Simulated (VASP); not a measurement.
## SnS: how cutoff and mesh change the relaxed cell

How far does the relaxed cell of SnS depend on cutoff and k mesh? The starting structure is a computed structure from the Materials Project. The first relaxation on each setting starts from this cell expanded by 3 % in volume.

Calculated with VASP 6.6.1; Kohn-Sham DFT with plane waves and PAW; PBEsol.

## Step 1: Set-up

The structure is orthorhombic, space group Cmcm (No. 63). The conventional cell has a = 4.090 Å, b = 11.796 Å, c = 4.090 Å, α = 90.00°, β = 90.00°, γ = 90.00°. Nearest to Sn lie 5 S at 2.57 to 2.91 Å. S has 5 Sn at 2.57 to 2.91 Å nearest. Farther neighbours and most contacts between anions are not listed.

## Step 2: Reference relaxation

This run starts from the cell of an earlier relaxation, which isn't shown; the restart sets up the plane waves anew.

Input file INCAR:

```
SYSTEM = SnS
PREC = Accurate
ENCUT = 450
EDIFF = 1E-06
NELM = 100
ISMEAR = 0
SIGMA = 0.03
LREAL = .FALSE.
ALGO = Normal
GGA = PS
NBANDS = 26
LORBIT = 11
LWAVE = .FALSE.
LCHARG = .FALSE.
KPAR = 4
IBRION = 2
NSW = 50
ISIF = 3
EDIFFG = -0.004
```

Input file POSCAR:

```
SnS
1.0
    2.0199480084     -5.6516075401      0.0000000000
    2.0199480084      5.6516075401      0.0000000000
    0.0000000000      0.0000000000      4.0390351350
Sn S
2 2
Direct
    0.1233874682      0.8766125318      0.7500000000
    0.8766125318      0.1233874682      0.2500000000
    0.3523740525      0.6476259475      0.7500000000
    0.6476259475      0.3523740525      0.2500000000
```

Input file KPOINTS:

```
Automatic mesh
0
Gamma
6 6 6
0 0 0
```

Potentials, in the order of the species: Sn_d and S (PBE family, release 64).

On the command line:

```console
$ mpirun -np 4 vasp_std
```

Output:

```text
[banner, memory and clock lines left out]
running    4 mpi-ranks, on    1 nodes
 distrk:  each k-point on    1 cores,    4 groups
 distr:  one band on    1 cores,    1 groups

 POSCAR found type information on POSCAR SnS
 POSCAR found :  2 types and       4 ions
|                                                                             |
|               ----> ADVICE to this user running VASP <----                  |
|                                                                             |
|     You enforced a specific xc type in the INCAR file but a different       |
|     [... a line on the potential file left out ...]
|     I HOPE YOU KNOW WHAT YOU ARE DOING!                                     |
|                                                                             |

 LDA part: xc-table for (Slater+PW92), standard interpolation
 POSCAR, INCAR and KPOINTS ok, starting setup
 FFT: planning ... GRIDC
 FFT: planning ... GRID_SOFT
 FFT: planning ... GRID
 WAVECAR not read
 entering main loop
       N       E                     dE             d eps       ncg     rms          rms(c)
DAV:   1     0.345222224194E+03    0.34522E+03   -0.18352E+04  2744   0.190E+03
DAV:   2     0.271567906684E+02   -0.31807E+03   -0.31206E+03  2770   0.461E+02
DAV:   3    -0.176893126044E+02   -0.44846E+02   -0.43952E+02  3364   0.157E+02
DAV:   4    -0.196489998028E+02   -0.19597E+01   -0.19513E+01  3200   0.347E+01
DAV:   5    -0.197045217904E+02   -0.55522E-01   -0.55480E-01  3598   0.614E+00    0.806E+00
DAV:   6    -0.191665953059E+02    0.53793E+00   -0.13854E+00  3628   0.769E+00    0.532E+00
DAV:   7    -0.191571773276E+02    0.94180E-02   -0.31564E-01  3536   0.282E+00    0.217E+00
DAV:   8    -0.191534947322E+02    0.36826E-02   -0.37765E-02  3568   0.141E+00    0.263E-01
DAV:   9    -0.191530359768E+02    0.45876E-03   -0.52113E-03  3460   0.499E-01    0.888E-02
DAV:  10    -0.191530689467E+02   -0.32970E-04   -0.44747E-04  2962   0.136E-01    0.523E-02
DAV:  11    -0.191530809551E+02   -0.12008E-04   -0.78982E-05  4142   0.641E-02    0.146E-02
DAV:  12    -0.191530798363E+02    0.11188E-05   -0.92788E-06  2732   0.194E-02    0.414E-03
DAV:  13    -0.191530799054E+02   -0.69053E-07   -0.14924E-06  1706   0.105E-02
   1 F= -.19153080E+02 E0= -.19153080E+02  d E =-.191531E+02
 curvature:   0.00 expect dE= 0.000E+00 dE for cont linesearch  0.000E+00
 trial: gam= 0.00000 g(F)=  0.575E-06 g(S)=  0.382E-05 ort = 0.000E+00 (trialstep = 0.100E+01)
 search vector abs. value=  0.440E-05
 reached required accuracy - stopping structural energy minimisation
```

Run time: 32 s. Hardware: 4 MPI ranks of AMD EPYC 7R43, shared host; peak memory 0.88 GiB.

Lines that name or quote the potential files are left out of all logs, and their timing lines are given in words.

OUTCAR, selected parts (step 2):

```text
ion  position               nearest neighbor table
   1  0.123  0.877  0.750-   3 2.59   4 2.87   4 2.87   4 2.87   4 2.87   2 3.44   2 3.44
   2  0.877  0.123  0.250-   4 2.59   3 2.87   3 2.87   3 2.87   3 2.87   1 3.44   1 3.44
   3  0.352  0.648  0.750-   1 2.59   2 2.87   2 2.87   2 2.87   2 2.87
   4  0.648  0.352  0.250-   2 2.59   1 2.87   1 2.87   1 2.87   1 2.87

  LATTYP: Found a base centered orthorhombic cell.
 ALAT       =     4.0398960168
 B/A-ratio  =     2.7978975284
 C/A-ratio  =     0.9997869050

 Subroutine GETGRP returns: Found  8 space group operations
 (whereof  4 operations were pure point group operations)

The static configuration has the point symmetry C_2h.
 The point group associated with its full space group is D_2h.

 Found     52 irreducible k-points:

   k-points           NKPTS =     52   k-points in BZ     NKDIM =     52   number of bands    NBANDS=     26

   dimension x,y,z NGX =    42 NGY =   42 NGZ =   28
   dimension x,y,z NGXF=    84 NGYF=   84 NGZF=   56

   ENCUT  =  450.0 eV  33.07 Ry    5.75 a.u.  10.38 10.38  6.99*2*pi/ulx,y,z

   NELECT =      40.0000    total number of electrons

 k-points in reciprocal lattice and weights: Automatic mesh
   0.00000000  0.00000000  0.00000000       0.005
   0.16666667  0.00000000  0.00000000       0.019
   0.33333333  0.00000000  0.00000000       0.019
   0.50000000  0.00000000  0.00000000       0.009
   0.16666667  0.16666667  0.00000000       0.009
   0.33333333  0.16666667  0.00000000       0.019
   0.50000000  0.16666667  0.00000000       0.019
  -0.33333333  0.16666667  0.00000000       0.019
  -0.16666667  0.16666667  0.00000000       0.009
[...]
-0.33333333  0.33333333  0.50000000       0.009
   0.50000000  0.50000000  0.50000000       0.005

 average (electrostatic) potential at core
       1 -99.9503       2 -99.9503       3 -84.7483       4 -84.7483

 E-fermi :   6.8987

 k-point     1 :       0.0000    0.0000    0.0000
  band No.  band energies     occupation
    ...
     16       2.7974      2.00000
     17       3.1804      2.00000
     18       4.0419      2.00000
     19       4.6075      2.00000
     20       6.0260      2.00000
     21      10.1189      0.00000
     22      10.7987      0.00000
     23      10.9308      0.00000
     24      11.5814      0.00000
     25      12.1697      0.00000
    ...

 k-point     2 :       0.1667    0.0000    0.0000
  band No.  band energies     occupation
    ...
     16       3.0451      2.00000
     17       3.6596      2.00000
     18       4.7100      2.00000
     19       5.0691      2.00000
     20       5.9863      2.00000
     21       9.1310      0.00000
     22      10.5068      0.00000
     23      10.5951      0.00000
     24      11.2573      0.00000
     25      11.4670      0.00000
    ...

 k-point     3 :       0.3333    0.0000    0.0000
  band No.  band energies     occupation
    ...
     16       3.7202      2.00000
     17       4.2856      2.00000
     18       4.8643      2.00000
     19       5.7691      2.00000
     20       6.2911      2.00000
     21       7.9996      0.00000
     22       8.8243      0.00000
     23       9.3895      0.00000
     24       9.9675      0.00000
     25      10.6078      0.00000
    ...

  Total       -0.0057952      0.0087605      0.0143730      0.0000000      0.0000000      0.0000000
  in kB       -0.1006833      0.1522016      0.2497112      0.0000000      0.0000000      0.0000000
  external PRESSURE =       0.1004098 kB  Pullay stress =       0.0000000 kB

  energy-cutoff  :      450.00
  volume of cell :       92.22
      direct lattice vectors                 reciprocal lattice vectors
     2.019948008 -5.651607540  0.000000000     0.247531124 -0.088470404  0.000000000
     2.019948008  5.651607540  0.000000000     0.247531124  0.088470404  0.000000000
     0.000000000  0.000000000  4.039035135     0.000000000  0.000000000  0.247583882

 POSITION                                       TOTAL-FORCE (eV/Angst)
 -----------------------------------------------------------------------------------
      2.01995      4.25693      3.02928         0.000000      0.000375      0.000000
      2.01995     -4.25693      1.00976         0.000000     -0.000375     -0.000000
      2.01995      1.66865      3.02928         0.000000     -0.002412      0.000000
      2.01995     -1.66865      1.00976         0.000000      0.002412      0.000000
 -----------------------------------------------------------------------------------
    total drift:                               -0.000000     -0.000000     -0.000000

  FREE ENERGIE OF THE ION-ELECTRON SYSTEM (eV)
  ---------------------------------------------------
  free  energy   TOTEN  =       -19.1530799054 eV

  energy  without entropy=      -19.1530798098  energy(sigma->0) =      -19.15307986

 reached required accuracy - stopping structural energy minimisation

 total charge
# of ion       s       p       d       tot
------------------------------------------
    1        1.348   0.725  10.015  12.087
    2        1.348   0.725  10.015  12.087
    3        1.350   2.315   0.000   3.665
    4        1.350   2.315   0.000   3.665
--------------------------------------------------
tot          5.396   6.080  20.030  31.505

[... 3 further parts left out ...]
```

CONTCAR:

```
SnS
   1.00000000000000
     2.0199480084000001   -5.6516075400999997    0.0000000000000000
     2.0199480084000001    5.6516075400999997    0.0000000000000000
     0.0000000000000000    0.0000000000000000    4.0390351349999998
  Sn              S
     2     2
Direct
     0.1233874682000007    0.8766125317999993    0.7500000000000000
     0.8766125317999993    0.1233874682000007    0.2500000000000000
     0.3523740524999965    0.6476259475000035    0.7500000000000000
     0.6476259475000035    0.3523740524999965    0.2500000000000000
```

The PAW data sets were made with PBE, which is usual practice but a small mismatch for other functionals. The run keeps the 8 symmetry operations of its start, so it cannot find a distortion of lower symmetry.

The reference relaxation ends at 23.055 Å³ an atom.

## Step 3: Relaxation with a cutoff of 260 eV

Against step 2 the input has ENCUT = 260. This run starts from the cell of an earlier relaxation, which isn't shown; the restart sets up the plane waves anew.

INCAR, as its differences from that of step 2:

```diff
@@ -2,3 +2,3 @@
 PREC = Accurate
-ENCUT = 450
+ENCUT = 260
 EDIFF = 1E-06
```

Input file POSCAR:

```
SnS
1.0
    2.0149828854     -5.6229172101      0.0000000000
    2.0149828854      5.6229172101      0.0000000000
    0.0000000000      0.0000000000      4.0307624767
Sn S
2 2
Direct
    0.1228415399      0.8771584601      0.7500000000
    0.8771584601      0.1228415399      0.2500000000
    0.3530480477      0.6469519523      0.7500000000
    0.6469519523      0.3530480477      0.2500000000
```

KPOINTS is that of step 2.

On the command line:

```console
$ mpirun -np 4 vasp_std
```

Output:

```text
[banner, memory and clock lines left out]
running    4 mpi-ranks, on    1 nodes
[...]
[... a notice as in an earlier step ...]

 LDA part: xc-table for (Slater+PW92), standard interpolation
 POSCAR, INCAR and KPOINTS ok, starting setup
[...]
entering main loop
       N       E                     dE             d eps       ncg     rms          rms(c)
DAV:   1     0.274185452967E+03    0.27419E+03   -0.13891E+04  2720   0.135E+03
DAV:   2     0.117480490137E+02   -0.26244E+03   -0.25751E+03  2918   0.354E+02
DAV:   3    -0.186535002903E+02   -0.30402E+02   -0.30018E+02  3266   0.125E+02
DAV:   4    -0.196478708958E+02   -0.99437E+00   -0.99119E+00  3256   0.240E+01
[...]
DAV:  10    -0.191307249292E+02   -0.24106E-04   -0.37612E-04  2968   0.114E-01    0.508E-02
DAV:  11    -0.191307348301E+02   -0.99009E-05   -0.63511E-05  3702   0.531E-02    0.158E-02
DAV:  12    -0.191307345724E+02    0.25773E-06   -0.68277E-06  2644   0.148E-02
   1 F= -.19130735E+02 E0= -.19130734E+02  d E =-.191307E+02
[... from here on, the cycles between the ionic steps are left out ...]
   2 F= -.19130846E+02 E0= -.19130845E+02  d E =-.110995E-03
   3 F= -.19130850E+02 E0= -.19130850E+02  d E =-.115187E-03
   4 F= -.19130850E+02 E0= -.19130850E+02  d E =-.115827E-03
   5 F= -.19130824E+02 E0= -.19130824E+02  d E =-.891112E-04
   6 F= -.19130850E+02 E0= -.19130850E+02  d E =-.115360E-03
   7 F= -.19130844E+02 E0= -.19130844E+02  d E =-.109169E-03
   8 F= -.19130849E+02 E0= -.19130849E+02  d E =-.114792E-03
   9 F= -.19130876E+02 E0= -.19130876E+02  d E =-.267785E-04
  10 F= -.19130884E+02 E0= -.19130883E+02  d E =-.341627E-04
  11 F= -.19130894E+02 E0= -.19130893E+02  d E =-.442785E-04
  12 F= -.19130896E+02 E0= -.19130896E+02  d E =-.466698E-04
  13 F= -.19130898E+02 E0= -.19130898E+02  d E =-.486682E-04
  14 F= -.19130898E+02 E0= -.19130898E+02  d E =-.487586E-04
  15 F= -.19130913E+02 E0= -.19130913E+02  d E =-.153682E-04
 trial-energy change:   -0.000015  1 .order   -0.000013   -0.000019   -0.000007
 step:   1.4642(harm=  1.4642)  dis= 0.00110  next Energy=   -19.130914 (dE=-0.157E-04)
 reached required accuracy - stopping structural energy minimisation
```

Wall time 83 s (4 MPI ranks); peak memory 0.61 GiB.

OUTCAR, selected parts (step 3):

```text
  Total        0.0119532     -0.0150980      0.0141954      0.0000000     -0.0000000      0.0000000
  in kB        0.2104039     -0.2657591      0.2498703      0.0000000     -0.0000000      0.0000000
  external PRESSURE =       0.0648384 kB  Pullay stress =       0.0000000 kB

 POSITION                                       TOTAL-FORCE (eV/Angst)
 -----------------------------------------------------------------------------------
      2.01297      4.23801      3.02033         0.000000     -0.000945     -0.000000
      2.01297     -4.23801      1.00678         0.000000      0.000945      0.000000
      2.01297      1.64886      3.02033         0.000000      0.002025      0.000000
      2.01297     -1.64886      1.00678         0.000000     -0.002025     -0.000000
 -----------------------------------------------------------------------------------
    total drift:                                0.000000      0.000000     -0.000000

  FREE ENERGIE OF THE ION-ELECTRON SYSTEM (eV)
  ---------------------------------------------------
  free  energy   TOTEN  =       -19.1309134914 eV

  energy  without entropy=      -19.1309131213  energy(sigma->0) =      -19.13091331

[... 2 parts as in an earlier step ...]

[... 2 further parts left out ...]
[key lines of the parts left out:]
E-fermi :   7.0572
```

Logs of long relaxations may skip ionic steps without a mark.

With a cutoff of 260 eV the cell ends at 22.755 Å³ an atom, -1.30 % from the reference.

## Step 4: Relaxation with a 3×3×3 mesh

Against step 2 the input has a 3×3×3 mesh (also changed: KPAR and NCORE). This run starts from the cell of an earlier relaxation, which isn't shown; the restart sets up the plane waves anew.

INCAR, as its differences from that of step 3:

```diff
@@ -2,3 +2,3 @@
 PREC = Accurate
-ENCUT = 260
+ENCUT = 450
 EDIFF = 1E-06
@@ -14,3 +14,4 @@
 LCHARG = .FALSE.
-KPAR = 4
+KPAR = 2
+NCORE = 2
 IBRION = 2
```

Input file POSCAR:

```
SnS
1.0
    1.9997701887     -5.7102907867      0.0000000000
    1.9997701887      5.7102907867      0.0000000000
    0.0000000000      0.0000000000      4.0666086830
Sn S
2 2
Direct
    0.1292145823      0.8707854177      0.7500000000
    0.8707854177      0.1292145823      0.2500000000
    0.3596001179      0.6403998821      0.7500000000
    0.6403998821      0.3596001179      0.2500000000
```

Input file KPOINTS:

```
Automatic mesh
0
Gamma
3 3 3
0 0 0
```

On the command line:

```console
$ mpirun -np 4 vasp_std
```

Output:

```text
[banner, memory and clock lines left out]
running    4 mpi-ranks, on    1 nodes
[...]
[... a notice as in an earlier step ...]

 LDA part: xc-table for (Slater+PW92), standard interpolation
 POSCAR, INCAR and KPOINTS ok, starting setup
[...]
entering main loop
       N       E                     dE             d eps       ncg     rms          rms(c)
DAV:   1     0.355050355752E+03    0.35505E+03   -0.18083E+04   424   0.194E+03
DAV:   2     0.288161740998E+02   -0.32623E+03   -0.31836E+03   432   0.465E+02
DAV:   3    -0.174502086688E+02   -0.46266E+02   -0.45132E+02   502   0.159E+02
DAV:   4    -0.196680910421E+02   -0.22179E+01   -0.22056E+01   510   0.362E+01
[...]
DAV:  11    -0.191828917066E+02   -0.15935E-04   -0.77666E-05   572   0.584E-02    0.141E-02
DAV:  12    -0.191828877281E+02    0.39785E-05   -0.17851E-05   492   0.256E-02    0.509E-03
DAV:  13    -0.191828878374E+02   -0.10930E-06   -0.21324E-06   342   0.102E-02
   1 F= -.19182888E+02 E0= -.19182888E+02  d E =-.191829E+02
[...]
reached required accuracy - stopping structural energy minimisation
```

It took 8 s on 4 MPI ranks; peak memory 0.51 GiB; 29 s of CPU time.

Parts of OUTCAR (step 4):

```text
  Total        0.0006367      0.0153499      0.0134579      0.0000000     -0.0000000      0.0000000
  in kB        0.0109832      0.2647980      0.2321598      0.0000000     -0.0000000      0.0000000
  external PRESSURE =       0.1693137 kB  Pullay stress =       0.0000000 kB

 POSITION                                       TOTAL-FORCE (eV/Angst)
 -----------------------------------------------------------------------------------
      1.99977      4.23459      3.04996         0.000000      0.003533     -0.000000
      1.99977     -4.23459      1.01665         0.000000     -0.003533      0.000000
      1.99977      1.60345      3.04996         0.000000     -0.002113     -0.000000
      1.99977     -1.60345      1.01665         0.000000      0.002113      0.000000
 -----------------------------------------------------------------------------------
    total drift:                                0.000000      0.000000      0.000000

  FREE ENERGIE OF THE ION-ELECTRON SYSTEM (eV)
  ---------------------------------------------------
  free  energy   TOTEN  =       -19.1828878374 eV

  energy  without entropy=      -19.1828878374  energy(sigma->0) =      -19.18288784

[... 1 part as in an earlier step ...]

[... 3 further parts left out ...]
[key lines of the parts left out:]
E-fermi :   6.8152
```

With a 3×3×3 mesh the cell ends at 23.219 Å³ an atom, +0.71 % from the reference, a by -1.0 %, b by +1.0 % and c by +0.7 %.

(Continued in part 2 of 2.)

[Lines on the potential files, build, host, timing and source positions are cut from VASP's logs without a mark.]

[Logs are printed without paths, hosts, clocks, repeated set-up lines and the standing remarks that a program may print on its own settings, such as how far it seeks lower states.]

[Hosts, paths, dates, database ids (printed as entryN), source tags and the programs' standing remarks are cut or masked in the printed files.]
